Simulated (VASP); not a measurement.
Write the native input for VASP 6.6.1 that does the following.

```yaml
Task: single point
Functional: PBE
Potentials_or_basis: VASP PAW PBE potentials, release 64 (Ag, Ru_pv)
Cutoff: 520 eV
k_mesh: 14 × 14 × 14
Occupations: gaussian, width 0.1 eV
Spin: no spin polarisation
Dipole_correction: no
Further_INCAR_settings: ALGO = Fast; EDIFF = 1e-06; NBANDS = 20
```

The structure of AgRu lies in POSCAR:

```
AgRu
1.0
    2.8674269032      0.0000000000      0.0000000000
    0.0000000000      2.8674269032      0.0000000000
    0.0000000000      0.0000000000      3.2306343110
Ag Ru
1 1
Direct
    0.0000000000      0.0000000000      0.0000000000
    0.5000000000      0.5000000000      0.5000000000
```

The cell isn't the ideal one: Nb replaced by Ag, lengths x 0.963, strained and moved within the space group.

One way to write it, as run:

INCAR

```
SYSTEM = AgRu
PREC     = Accurate       ! precision mode
ENCUT    = 520            ! plane-wave cutoff, eV
EDIFF    = 1E-6           ! SCF threshold, eV
ISMEAR   = 0              ! smearing method
SIGMA    = 0.1            ! smearing width, eV
LREAL    = .FALSE.        ! projectors in reciprocal space
LASPH    = .TRUE.         ! aspherical terms in the spheres
NELM     = 100            ! most SCF steps
ALGO     = Fast           ! electronic algorithm
ISIF     = 2              ! what is computed and relaxed
LWAVE    = .FALSE.        ! write WAVECAR
LCHARG   = .FALSE.        ! write CHGCAR
GGA      = PE             ! functional
NBANDS   = 20             ! bands
```

KPOINTS

```
regular mesh
0
G
  14 14 14
  0 0 0
```

Potentials or basis: VASP PAW PBE potentials, release 64 (Ag, Ru_pv).

The run is started by

```console
$ cat potpaw_PBE.64/Ag/POTCAR potpaw_PBE.64/Ru_pv/POTCAR > POTCAR
$ mpirun -np 1 vasp_std > vasp.out
```

Results of the run:

The pressure is 43.8 GPa and the band gap on the k mesh is none (metal or under the smearing width).

Caveat: so large a pressure means that the cell lies far from this level's equilibrium, or that cutoff or potentials fall short.

It took 59 s on 1 thread of AMD EPYC 9R45 96-Core Processor (Zen 5) (shared host), peak memory 0.23 GiB.
